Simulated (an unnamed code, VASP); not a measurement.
# As: VASP beside the unnamed code, part 2 of 2

Aim: how closely do two programs agree when they are given the same cell, functional and k mesh? The cell is taken from a series of runs on this material, whose earlier steps may have relaxed, scaled, displaced or heated it; both programs get it as it stands.

VASP 6.6.1 and the unnamed code.

So far. Step 6 (VASP: single point, PBEsol, pair 2): The run ends at a pressure of 7.40 GPa, with forces up to 1.2 eV/Å. Step 7 (unnamed code: single point, PBEsol, pair 2): The run ends at a pressure of 6.81 GPa, with forces up to 1.1 eV/Å.

## Step 9: VASP: single point, PBEsol, pair 3

Level of this step: PBEsol; plane waves and PAW (As) (VASP).

A single point takes one fixed geometry, so differences don't come from the geometry; what else differs is listed under the comparison.

The input, INCAR:

```
SYSTEM = As
PREC = Accurate
ENCUT = 500
EDIFF = 1E-06
NELM = 120
ISMEAR = 1
SIGMA = 0.15
LREAL = .FALSE.
ALGO = Normal
GGA = PS
NBANDS = 11
LORBIT = 11
LWAVE = .FALSE.
LCHARG = .FALSE.
ISIF = 2
LASPH = .TRUE.
GGA_COMPAT = .FALSE.
KPAR = 2
```

The input, POSCAR:

```
As
1.0
    2.6885784294      2.6885784294      0.0000000000
    2.6885784294      0.0000000000      2.6885784294
    2.6885784294      0.0000000000     -2.6885784294
As
2
Direct
    0.4312826124      0.2843586938      0.7156413062
    0.5687173876      0.7156413062      0.2843586938
```

The input, KPOINTS:

```
Automatic mesh
0
Gamma
14 14 14
0 0 0
```

Potentials, in the order of the species: As (PBE family, release 64).

Started as:

```
$ mpirun -np 2 vasp_std
```

Numbers of over 12 decimals in the logs are rounded to 6 here.

Output:

```text
[... set-up lines as in an earlier step ...]
 entering main loop
       N       E                     dE             d eps       ncg     rms          rms(c)
DAV:   1     0.279980059590E+02    0.27998E+02   -0.42448E+03  6352   0.743E+02
DAV:   2    -0.830965486975E+01   -0.36308E+02   -0.34877E+02  8644   0.117E+02
DAV:   3    -0.974551196568E+01   -0.14359E+01   -0.14261E+01  7849   0.242E+01
DAV:   4    -0.975218892669E+01   -0.66770E-02   -0.66746E-02  7186   0.180E+00
[...]
DAV:   9    -0.968427736137E+01   -0.88885E-05   -0.85270E-05  7496   0.591E-02    0.237E-02
DAV:  10    -0.968427608686E+01    0.12745E-05   -0.42481E-06  7159   0.130E-02    0.413E-03
DAV:  11    -0.968427601054E+01    0.76324E-07   -0.72362E-07  4032   0.515E-03
   1 F= -.96842760E+01 E0= -.96844862E+01  d E =0.630435E-03
```

Hardware: 2 MPI ranks of AMD EPYC 7R43 (Zen 3), shared host.

Parts of OUTCAR (step 9):

```text
  Total        3.2375023      3.2375023      3.2375023     -0.1779617      0.1779617      0.1779617
  in kB      133.4512189    133.4512189    133.4512189     -7.3356577      7.3356577      7.3356577
  external PRESSURE =     133.4512189 kB  Pullay stress =       0.0000000 kB

 POSITION                                       TOTAL-FORCE (eV/Angst)
 -----------------------------------------------------------------------------------
      3.84812      1.15954     -1.15954         1.529273      1.529273     -1.529273
      4.21762      1.52904      1.15954        -1.529273     -1.529273      1.529273
 -----------------------------------------------------------------------------------
    total drift:                               -0.000000      0.000000     -0.000000

  FREE ENERGIE OF THE ION-ELECTRON SYSTEM (eV)
  ---------------------------------------------------
  free  energy   TOTEN  =        -9.6842760105 eV

  energy  without entropy=       -9.6849064451  energy(sigma->0) =       -9.68448616

[... 2 parts as in an earlier step ...]

[... 1 further part left out ...]
[key lines of the parts left out:]
E-fermi :   6.3220
```

The run ends at a pressure of 13.35 GPa, with forces up to 2.6 eV/Å.

## Step 10: unnamed code: single point, PBEsol, pair 3

The same cell, functional, mesh and smearing now go to the unnamed code, which takes its cutoff from its data sets.

The cell is taken from a series of runs on this material, whose earlier steps may have relaxed, scaled, displaced or heated it; both programs get it as it stands.

The input, input.yaml:

```yaml
crystal:
  lattice:
    - [2.6885784294, 2.6885784294, 0.0]
    - [2.6885784294, 0.0, 2.6885784294]
    - [2.6885784294, 0.0, -2.6885784294]
  atoms:
    - { symbol: As, position: [0.4312826124, 0.2843586938, 0.7156413062] }
    - { symbol: As, position: [0.5687173876, 0.7156413062, 0.2843586938] }
kpoints:
  mp_grid: { grid: [14, 14, 14] }
hamiltonian:
  xc: pbesol
scf:
  occupations: { method: methfessel_paxton, width: 0.15 }
output:
  forces: true
  stress: true
  eigenvalues: true
```

Started as:

```
$ dft run input.yaml --threads 4 --pin off --max-ram 7168MiB --backend cpu --events-out ev --progress --plain --runs-dir out
```

Output:

```text
[...]
Crystal: 2 atoms, lattice volume = 38.869 Å³
Basis set: ecut = 420 eV, 749 PW (Γ), exchange–correlation on 54×54×54 points (8 copies of the dense FFT grid, shifted against one another)
Bands: 19, of which v1, the nominal top of the filled ones, is band 15 counted from 1 (14 counted from 0)
Symmetry: 12 space group operations
[...]
k-points: 288 of 2744
[...]
--- Band table (eV; the first three rows and the last of 288) ---
  k-point 0: bands = [... 11 lower, 7.5152, 9.1552, 9.1552, 11.3343, 13.1968, 15.0362, 15.0362, 19.0285]
  k-point 1: bands = [... 11 lower, 6.8817, 9.1074, 9.5545, 11.2944, 13.3133, 15.0142, 15.1001, 18.5140]
  k-point 2: bands = [... 11 lower, 5.7167, 8.9820, 10.0138, 11.2380, 13.5207, 15.0210, 15.1933, 17.7958]
  k-point 287: bands = [... 11 lower, 2.8077, 9.1767, 9.1767, 10.0264, 12.4813, 12.4813, 14.2957, 20.6602]
[key lines of the parts left out:]
SCF converged after 6 iterations
Free energy (F): -9625.538401 eV
Fermi energy:    12.160268 eV
P = ⅓ Tr σ = 12.5367 GPa (125.367 kbar)
```

Elapsed: 2.8 s, on 4 threads of Arm Neoverse V1, shared host; peak memory 0.45 GiB.

The run ends at a pressure of 12.54 GPa, with forces up to 2.6 eV/Å.

## Step 11: Side by side

What differs besides the data sets and the points named for the pairs above, as far as they apply: the data sets hold 30 valence electrons in the unnamed code (on its default PAW (the set named soft_2) files) and 10 in VASP. Total energies have different zeros and are not compared.

Both answers:

```csv
quantity,unnamed code,VASP,difference
pressure (GPa),12.54,13.35,-0.81
```

Forces (eV/Å; atoms numbered as in POSCAR):

```
atom        unnamed x, y, z           VASP x, y, z
 As1   1.485, 1.485, -1.485   1.529, 1.529, -1.529
 As2  -1.485, -1.485, 1.485  -1.529, -1.529, 1.529
```

The forces differ by 44 meV/Å r.m.s., which is 2.9 % of the r.m.s. force of 1.529 eV/Å (both taken over all components).

## Step 12: What came out

* r.m.s. force difference (single point, PBEsol, pair 1): 5.5 % of the r.m.s. force
* r.m.s. force difference (single point, PBEsol, pair 2): 5.7 % of the r.m.s. force
* difference in pressure (single point, PBEsol, pair 2): -0.59 GPa
* r.m.s. force difference (single point, PBEsol, pair 3): 2.9 % of the r.m.s. force
* difference in pressure (single point, PBEsol, pair 3): -0.81 GPa

**Reading.** The r.m.s. force difference is 5.7 % of the r.m.s. force (single point, PBEsol, pair 2), beyond the 3 % picked in this series as the mark of a large difference. The data sets hold unlike numbers of valence electrons (30 in the unnamed code and 10 in VASP), so part of the differences may come from the potentials. Single point, PBEsol, pair 1, VASP with the data sets As_d and a cutoff of 600 eV: r.m.s. force difference goes from 17 to 1.1 meV/Å; the difference in pressure goes from -0.37 to -0.069 GPa. What causes the difference of the single point, PBEsol, pair 2 pair stays open here. 4 further pairs of this series are not shown here. Such differences can come from data sets, numerical settings and the points named under the comparisons, not from the functional's error against experiment.

[Lines on the potential files, build, host, timing and source positions are cut from VASP's logs without a mark.]

[Logs are printed without paths, hosts, clocks, repeated set-up lines and the standing remarks that a program may print on its own settings, such as how far it seeks lower states.]

[Hosts, paths, dates, database ids (printed as entryN), source tags and the programs' standing remarks are cut or masked in the printed files.]

[VASP runs that did not converge can be left out without a line of their own.]
